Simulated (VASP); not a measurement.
## What goes wrong when the gap of BiPbIO2 is computed with a bad input

Some runs for the gap of BiPbIO2 get a fault in the input on purpose. Which of them show, and how? The starting structure is a computed structure from the Materials Project. The atoms were first relaxed with LDA in that cell, in a run that isn't shown, and the relaxed structure is the one below.

Program: VASP 6.6.1. Level of theory: Kohn-Sham DFT with plane waves and PAW; LDA. Results are calculated unless marked as measured.

## Step 1: Set-up

The structure is tetragonal, space group I4mm (No. 107). The conventional cell has a = 4.073 Å, b = 4.073 Å, c = 13.883 Å, α = 90.00°, β = 90.00°, γ = 90.00°. Bi has 4 O at 2.30 Å and 4 I at 3.57 Å nearest. Nearest to Pb lie 4 O at 2.40 Å. I has 4 Bi at 3.57 Å nearest. Nearest to O lie 2 Bi at 2.30 Å and 2 Pb at 2.40 Å. Farther neighbours and most contacts between anions are not listed.

## Step 2: Reference bands

Contents of INCAR:

```
SYSTEM = BiPbIO2
PREC = Accurate
ENCUT = 460
EDIFF = 1E-06
NELM = 100
ISMEAR = 0
SIGMA = 0.03
LREAL = .FALSE.
ALGO = Normal
GGA = CA
NBANDS = 39
LORBIT = 11
LWAVE = .FALSE.
LCHARG = .FALSE.
KPAR = 16
LASPH = .TRUE.
```

Contents of POSCAR:

```
BiPbIO2
1.0
   -4.0734620000      0.0000000000      0.0000000000
    0.0000000000      4.0734620000      0.0000000000
    2.0367310000     -2.0367310000     -6.9416400000
Bi Pb I O
1 1 1 2
Direct
    0.6662482768      0.6662482768      0.3324965536
    0.3343499542      0.3343499542      0.6686999084
    0.0138218434      0.0138218434      0.0276436868
    0.2427904628      0.7427904628      0.4855809256
    0.7427904628      0.2427904628      0.4855809256
```

Contents of KPOINTS:

```
Automatic mesh
0
Gamma
6 6 6
0 0 0
```

Contents of KPOINTS_OPT:

```
Line mode
8
Line-mode
Reciprocal
  0.00000000   0.00000000   0.00000000 GAMMA
  0.50000000   0.50000000  -0.50000000 X

  0.50000000   0.50000000  -0.50000000 X
  0.54304405   0.45695595  -0.50000000 Y

  0.54304405   0.45695595  -0.50000000 Y
  0.54304405   0.00000000  -0.27152203 S

  0.54304405   0.00000000  -0.27152203 S
  0.00000000   0.00000000   0.00000000 GAMMA

  0.00000000   0.00000000   0.00000000 GAMMA
  0.00000000   0.00000000   0.50000000 Z

  0.00000000   0.00000000   0.50000000 Z
  0.45695595   0.00000000   0.27152203 S1

  0.45695595   0.00000000   0.27152203 S1
  0.50000000   0.00000000   0.00000000 N

  0.50000000   0.00000000   0.00000000 N
  0.50000000   0.50000000  -0.25000000 P

  0.50000000   0.50000000  -0.25000000 P
  0.45695595   0.45695595   0.04304405 Y1

  0.45695595   0.45695595   0.04304405 Y1
  0.00000000   0.00000000   0.50000000 Z

  0.50000000   0.50000000  -0.50000000 X
  0.50000000   0.50000000  -0.25000000 P
```

Potentials, in the order of the species: Bi_d, Pb_d, I and O (LDA family, release 64).

On the command line:

```sh
$ mpirun -np 16 vasp_std
```

What it wrote:

```text
[banner, memory and clock lines left out]
running   16 mpi-ranks, on    1 nodes
 distrk:  each k-point on    1 cores,   16 groups
 distr:  one band on    1 cores,    1 groups

 POSCAR found type information on POSCAR BiPbI O
 POSCAR found :  4 types and       5 ions
|                                                                             |
|           W    W    AA    RRRRR   N    N  II  N    N   GGGG   !!!           |
|           W    W   A  A   R    R  NN   N  II  NN   N  G    G  !!!           |
|           W    W  A    A  R    R  N N  N  II  N N  N  G       !!!           |
|           W WW W  AAAAAA  RRRRR   N  N N  II  N  N N  G  GGG   !            |
|           WW  WW  A    A  R   R   N   NN  II  N   NN  G    G                |
|           W    W  A    A  R    R  N    N  II  N    N   GGGG   !!!           |
|                                                                             |
|     For optimal performance we recommend to set                             |
|       NCORE = 2 up to number-of-cores-per-socket                            |
|     NCORE specifies how many cores store one orbital (NPAR=cpu/NCORE).      |
|     This setting can greatly improve the performance of VASP for DFT.       |
|     The default, NCORE=1 might be grossly inefficient on modern             |
|     multi-core architectures or massively parallel machines. Do your        |
|     Unfortunately you need to use the default for GW and RPA                |
|     calculations (for HF NCORE is supported but not extensively tested      |
|     yet).                                                                   |
|                                                                             |

 LDA part: xc-table for (Slater(with rela. corr.)+CA(PZ))
 , standard interpolation
 POSCAR, INCAR and KPOINTS ok, starting setup
 FFT: planning ... GRIDC
 FFT: planning ... GRID_SOFT
 FFT: planning ... GRID
 WAVECAR not read
 entering main loop
       N       E                     dE             d eps       ncg     rms          rms(c)
DAV:   1     0.511378202649E+03    0.51138E+03   -0.20437E+04  2340   0.123E+03
DAV:   2     0.363105171245E+02   -0.47507E+03   -0.43957E+03  2371   0.375E+02
DAV:   3    -0.288789673761E+02   -0.65189E+02   -0.62890E+02  2852   0.150E+02
DAV:   4    -0.319691934087E+02   -0.30902E+01   -0.30740E+01  2761   0.346E+01
DAV:   5    -0.321030089948E+02   -0.13382E+00   -0.13380E+00  3364   0.751E+00    0.120E+01
DAV:   6    -0.280928422896E+02    0.40102E+01   -0.11254E+01  3522   0.376E+01    0.579E+00
DAV:   7    -0.278424962168E+02    0.25035E+00   -0.23688E+00  3081   0.958E+00    0.273E+00
DAV:   8    -0.278011099322E+02    0.41386E-01   -0.57501E-01  2787   0.361E+00    0.949E-01
DAV:   9    -0.277863838043E+02    0.14726E-01   -0.17475E-02  3672   0.139E+00    0.310E-01
DAV:  10    -0.277870301916E+02   -0.64639E-03   -0.62203E-03  3091   0.621E-01    0.150E-01
DAV:  11    -0.277868056703E+02    0.22452E-03   -0.86229E-04  3880   0.235E-01    0.302E-02
DAV:  12    -0.277868107301E+02   -0.50598E-05   -0.13738E-04  3043   0.705E-02    0.226E-02
DAV:  13    -0.277868096085E+02    0.11216E-05   -0.14921E-05  3536   0.221E-02    0.717E-03
DAV:  14    -0.277868095713E+02    0.37142E-07   -0.97035E-07  1820   0.849E-03
   1 F= -.27786810E+02 E0= -.27786810E+02  d E =-.181615E-16
 Start KPOINTS_OPT (optional k-point list driver)
k-point batch [1-30\88]
       N       E                     dE             ncg
DAV:   1     0.618178340741E+04   -0.28705E+05     2340
DAV:   2    -0.767404804707E+04   -0.13856E+05     2401
DAV:   3    -0.957217291390E+04   -0.18981E+04     2892
DAV:   4    -0.966527308705E+04   -0.93100E+02     2793
DAV:   5    -0.966911138846E+04   -0.38383E+01     3419
DAV:   6    -0.966919980303E+04   -0.88415E-01     3088
DAV:   7    -0.966920231992E+04   -0.25169E-02     3442
DAV:   8    -0.966920236482E+04   -0.44894E-04     3048
DAV:   9    -0.966920236573E+04   -0.90928E-06     1788
[...]
k-point batch [61-88\88]
       N       E                     dE             ncg
DAV:   1     0.826657400481E+04   -0.33179E+05     2184
DAV:   2    -0.467800908425E+04   -0.12945E+05     2271
DAV:   3    -0.638154724540E+04   -0.17035E+04     2674
DAV:   4    -0.646011900306E+04   -0.78572E+02     2608
DAV:   5    -0.646352111354E+04   -0.34021E+01     3247
DAV:   6    -0.646358506635E+04   -0.63953E-01     2850
DAV:   7    -0.646358725417E+04   -0.21878E-02     3247
DAV:   8    -0.646358728912E+04   -0.34950E-04     2786
DAV:   9    -0.646358728992E+04   -0.79949E-06     1711
```

It took 24 s on 16 MPI ranks of AMD EPYC 7R43, shared host; peak memory 4.9 GiB; 6.2 min of CPU time.

The logs omit lines about the potential files and the build; timing stands in the text.

OUTCAR, selected parts (step 2):

```text
ion  position               nearest neighbor table
   1  0.666  0.666  0.332-   4 2.30   5 2.30   4 2.30   5 2.30   3 3.57   3 3.57   3 3.57   3 3.57
                             2 3.71   2 3.71   2 3.71   2 3.71
   2  0.334  0.334  0.669-   4 2.40   5 2.40   4 2.40   5 2.40   1 3.71   1 3.71   1 3.71   1 3.71
                             3 3.81   3 3.81   3 3.81   3 3.81
   3  0.014  0.014  0.028-   1 3.57   1 3.57   1 3.57   1 3.57   2 3.81   2 3.81   2 3.81   2 3.81

  LATTYP: Found a body centered tetragonal cell.
 ALAT       =     4.0734620000
 C/A-ratio  =     3.4082262213

 Subroutine GETGRP returns: Found  8 space group operations
 (whereof  8 operations were pure point group operations)

The static configuration has the point symmetry C_4v.

 Found     30 irreducible k-points:

   k-points           NKPTS =     30   k-points in BZ     NKDIM =     30   number of bands    NBANDS=     39

   dimension x,y,z NGX =    28 NGY =   28 NGZ =   54
   dimension x,y,z NGXF=    56 NGYF=   56 NGZF=  108

   ENCUT  =  460.0 eV  33.81 Ry    5.81 a.u.   7.12  7.12 13.14*2*pi/ulx,y,z

   NELECT =      48.0000    total number of electrons

 k-points in reciprocal lattice and weights: Automatic mesh
   0.00000000  0.00000000  0.00000000       0.005
   0.16666667  0.00000000 -0.00000000       0.037
   0.33333333  0.00000000 -0.00000000       0.037
   0.50000000  0.00000000 -0.00000000       0.019
   0.16666667  0.16666667 -0.00000000       0.037
   0.33333333  0.16666667 -0.00000000       0.074
   0.50000000  0.16666667  0.00000000       0.074
  -0.33333333  0.16666667  0.00000000       0.074
  -0.16666667  0.16666667  0.00000000       0.019
[...]
0.16666667  0.16666667  0.33333333       0.019
   0.00000000  0.00000000  0.50000000       0.005

 average (electrostatic) potential at core
       1-105.9476       2 -91.3187       3 -90.6231       4 -70.7376       5 -70.7376

 E-fermi :   4.6592

 k-point     1 :       0.0000    0.0000    0.0000
  band No.  band energies     occupation
    ...
     20       2.7645      2.00000
     21       2.9352      2.00000
     22       3.9071      2.00000
     23       4.0194      2.00000
     24       4.0194      2.00000
     25       6.0473      0.00000
     26       8.7734      0.00000
     27       9.5513      0.00000
     28       9.5513      0.00000
     29      10.6323      0.00000
    ...

 k-point     2 :       0.1667    0.0000   -0.0000
  band No.  band energies     occupation
    ...
     20       2.5573      2.00000
     21       3.1562      2.00000
     22       3.6201      2.00000
     23       4.0922      2.00000
     24       4.1279      2.00000
     25       6.8578      0.00000
     26       8.3360      0.00000
     27       9.1322      0.00000
     28       9.4489      0.00000
     29      10.2509      0.00000
    ...

 k-point     3 :       0.3333    0.0000   -0.0000
  band No.  band energies     occupation
    ...
     20       2.0959      2.00000
     21       3.1971      2.00000
     22       3.6830      2.00000
     23       4.1497      2.00000
     24       4.3632      2.00000
     25       7.6546      0.00000
     26       8.3349      0.00000
     27       8.9399      0.00000
     28       9.3424      0.00000
     29      10.1040      0.00000
    ...

  Total       -3.4297132     -3.4297132     -2.1609476      0.0000000      0.0000000      0.0000000
  in kB      -47.7066549    -47.7066549    -30.0583681      0.0000000      0.0000000      0.0000000
  external PRESSURE =     -41.8238927 kB  Pullay stress =       0.0000000 kB

  energy-cutoff  :      460.00
  volume of cell :      115.18
      direct lattice vectors                 reciprocal lattice vectors
    -4.073462000  0.000000000  0.000000000    -0.245491427  0.000000000 -0.072029088
     0.000000000  4.073462000  0.000000000     0.000000000  0.245491427 -0.072029088
     2.036731000 -2.036731000 -6.941640000     0.000000000  0.000000000 -0.144058176

 POSITION                                       TOTAL-FORCE (eV/Angst)
 -----------------------------------------------------------------------------------
     -2.03673      2.03673     -2.30807        -0.000000      0.000000      0.000500
      0.00000      0.00000     -4.64187         0.000000     -0.000000      0.000175
     -0.00000      0.00000     -0.19189         0.000000     -0.000000     -0.001448
     -0.00000      2.03673     -3.37073        -0.000000      0.000000      0.000386
     -2.03673      0.00000     -3.37073        -0.000000      0.000000      0.000386
 -----------------------------------------------------------------------------------
    total drift:                                0.000039     -0.000039      0.000008

  FREE ENERGIE OF THE ION-ELECTRON SYSTEM (eV)
  ---------------------------------------------------
  free  energy   TOTEN  =       -27.7868095713 eV

  energy  without entropy=      -27.7868095713  energy(sigma->0) =      -27.78680957

 total charge
# of ion       s       p       d       tot
------------------------------------------
    1        1.621   0.905  10.009  12.535
    2        1.456   0.510   9.863  11.830
    3        1.513   2.778   0.009   4.300
    4        1.573   3.369   0.000   4.942
    5        1.573   3.369   0.000   4.942
--------------------------------------------------
tot          7.736  10.932  19.882  38.550

[... 3 further parts left out ...]
```

Spin-orbit coupling is off here; with elements this heavy it can split and shift levels by tenths of an eV, and by up to about 1 eV where a band edge is a 6p state. At this level the cell is under a tension of 4.2 GPa, so at these settings it is away from equilibrium.

The reference gap is 1.556 eV.

## Step 3: Bands with one electron missing

A slip made on purpose: one electron missing. Against step 2 the input has NELECT = 47 (also changed: NELM).

INCAR, as its differences from that of step 2:

```diff
@@ -4,3 +4,3 @@
 EDIFF = 1E-06
-NELM = 100
+NELM = 60
 ISMEAR = 0
@@ -16 +16,2 @@
 LASPH = .TRUE.
+NELECT = 47
```

POSCAR is that of step 2.

KPOINTS is that of step 2.

KPOINTS_OPT is that of step 2.

On the command line:

```sh
$ mpirun -np 16 vasp_std
```

What it wrote:

```text
[banner, memory and clock lines left out]
running   16 mpi-ranks, on    1 nodes
[...]
[... a notice as in an earlier step ...]

 LDA part: xc-table for (Slater(with rela. corr.)+CA(PZ))
 , standard interpolation
 POSCAR, INCAR and KPOINTS ok, starting setup
[...]
entering main loop
       N       E                     dE             d eps       ncg     rms          rms(c)
DAV:   1     0.493604749119E+03    0.49360E+03   -0.19811E+04  2340   0.118E+03
DAV:   2     0.298416587329E+02   -0.46376E+03   -0.43007E+03  2371   0.368E+02
DAV:   3    -0.329608196109E+02   -0.62802E+02   -0.60557E+02  2852   0.147E+02
DAV:   4    -0.359609752344E+02   -0.30002E+01   -0.29831E+01  2761   0.339E+01
DAV:   5    -0.360918252642E+02   -0.13085E+00   -0.13083E+00  3364   0.737E+00BRMIX: very serious problems
 the old and the new charge density differ
 old charge density:    48.00000 new   47.00000
BRMIX: very serious problems
 the old and the new charge density differ
 old charge density:    48.00000 new   47.00000
BRMIX: very serious problems
[...]
1 F= -.32011197E+02 E0= -.32008837E+02  d E =-.472065E-02
 Start KPOINTS_OPT (optional k-point list driver)
k-point batch [1-30\88]
       N       E                     dE             ncg
DAV:   1     0.543227521363E+04   -0.28431E+05     2340
DAV:   2    -0.799751961399E+04   -0.13430E+05     2394
DAV:   3    -0.979242837664E+04   -0.17949E+04     2885
DAV:   4    -0.988061358781E+04   -0.88185E+02     2794
DAV:   5    -0.988433443868E+04   -0.37209E+01     3412
DAV:   6    -0.988441419963E+04   -0.79761E-01     3081
DAV:   7    -0.988441698365E+04   -0.27840E-02     3450
DAV:   8    -0.988441702472E+04   -0.41077E-04     3050
DAV:   9    -0.988441702556E+04   -0.83790E-06     1767
[...]
k-point batch [61-88\88]
       N       E                     dE             ncg
DAV:   1     0.748838599903E+04   -0.32684E+05     2184
DAV:   2    -0.503082668119E+04   -0.12519E+05     2279
DAV:   3    -0.664789223243E+04   -0.16171E+04     2666
DAV:   4    -0.672285281895E+04   -0.74961E+02     2616
DAV:   5    -0.672614329241E+04   -0.32905E+01     3256
DAV:   6    -0.672620450477E+04   -0.61212E-01     2832
DAV:   7    -0.672620672623E+04   -0.22215E-02     3271
DAV:   8    -0.672620675967E+04   -0.33434E-04     2785
DAV:   9    -0.672620676042E+04   -0.75206E-06     1679
```

The job ended after 31 s (16 MPI ranks; peak memory 5 GiB).

From OUTCAR (step 3):

```text
  Total      -15.8201772    -15.8201772    -13.2092902      0.0000000      0.0000000     -0.0000000
  in kB     -220.0556386   -220.0556386   -183.7386996      0.0000000      0.0000000     -0.0000000
  external PRESSURE =    -207.9499923 kB  Pullay stress =       0.0000000 kB

 POSITION                                       TOTAL-FORCE (eV/Angst)
 -----------------------------------------------------------------------------------
     -2.03673      2.03673     -2.30807         0.000000     -0.000000     -0.295138
      0.00000      0.00000     -4.64187         0.000000      0.000000      0.398146
     -0.00000      0.00000     -0.19189        -0.000000      0.000000      0.326221
     -0.00000      2.03673     -3.37073         0.000000      0.000000     -0.214615
     -2.03673      0.00000     -3.37073        -0.000000      0.000000     -0.214615
 -----------------------------------------------------------------------------------
    total drift:                                0.000039     -0.000039     -0.000010

  FREE ENERGIE OF THE ION-ELECTRON SYSTEM (eV)
  ---------------------------------------------------
  free  energy   TOTEN  =       -32.0111974153 eV

  energy  without entropy=      -32.0064767613  energy(sigma->0) =      -32.00883709

[... 2 parts as in an earlier step ...]

[... 1 further part left out ...]
[key lines of the parts left out:]
E-fermi :   4.0531
```

With one electron missing there is no gap to read, since by its occupations the run counts as a metal (its levels may still leave one).

## Step 4: Bands with a hybrid's name typed into the meta-GGA tag

A slip made on purpose: a hybrid's name typed into the meta-GGA tag. Against step 2 the input has METAGGA = HSE06 and no GGA (also changed: NELM).

INCAR, as its differences from that of step 3:

```diff
@@ -9,3 +9,2 @@
 ALGO = Normal
-GGA = CA
 NBANDS = 39
@@ -16,2 +15,2 @@
 LASPH = .TRUE.
-NELECT = 47
+METAGGA = HSE06
```

POSCAR is that of step 3.

KPOINTS is that of step 3.

KPOINTS_OPT is that of step 3.

On the command line:

```sh
$ mpirun -np 16 vasp_std
```

What it wrote:

```text
[banner, memory and clock lines left out]
running   16 mpi-ranks, on    1 nodes
[...]
|                                                                             |
|           W    W    AA    RRRRR   N    N  II  N    N   GGGG   !!!           |
|           W    W   A  A   R    R  NN   N  II  NN   N  G    G  !!!           |
|           W    W  A    A  R    R  N N  N  II  N N  N  G       !!!           |
|           W WW W  AAAAAA  RRRRR   N  N N  II  N  N N  G  GGG   !            |
|           WW  WW  A    A  R   R   N   NN  II  N   NN  G    G                |
|           W    W  A    A  R    R  N    N  II  N    N   GGGG   !!!           |
|                                                                             |
|     For optimal performance we recommend to set                             |
|       NCORE = 2 up to number-of-cores-per-socket                            |
|     NCORE specifies how many cores store one orbital (NPAR=cpu/NCORE).      |
|     This setting can greatly improve the performance of VASP for DFT.       |
[...]
|     calculations (for HF NCORE is supported but not extensively tested      |
|     yet).                                                                   |
|                                                                             |

|                                                                             |
|     EEEEEEE  RRRRRR   RRRRRR   OOOOOOO  RRRRRR      ###     ###     ###     |
|     E        R     R  R     R  O     O  R     R     ###     ###     ###     |
|     E        R     R  R     R  O     O  R     R     ###     ###     ###     |
|     EEEEE    RRRRRR   RRRRRR   O     O  RRRRRR       #       #       #      |
|     E        R   R    R   R    O     O  R   R                               |
|     E        R    R   R    R   O     O  R    R      ###     ###     ###     |
|     EEEEEEE  R     R  R     R  OOOOOOO  R     R     ###     ###     ###     |
|                                                                             |
|     Error: One of the selected functionals does not exist.                  |
|                                                                             |
|       ---->  I REFUSE TO CONTINUE WITH THIS SICK JOB ... BYE!!! <----       |
|                                                                             |

1
1
1
1
1
1
1
1
1
1
1
1
1
1
1
1
```

The job ended after 7.8 s (16 MPI ranks).

VASP stopped with this message: “Error: One of the selected functionals does not exist”.

(Part 1 of 2 ends here.)

[Lines on the potential files, build, host, timing and source positions are cut from VASP's logs without a mark.]

[Logs are printed without paths, hosts, clocks, repeated set-up lines and the standing remarks that a program may print on its own settings, such as how far it seeks lower states.]

[Hosts, paths, dates, database ids (printed as entryN), source tags and the programs' standing remarks are cut or masked in the printed files.]
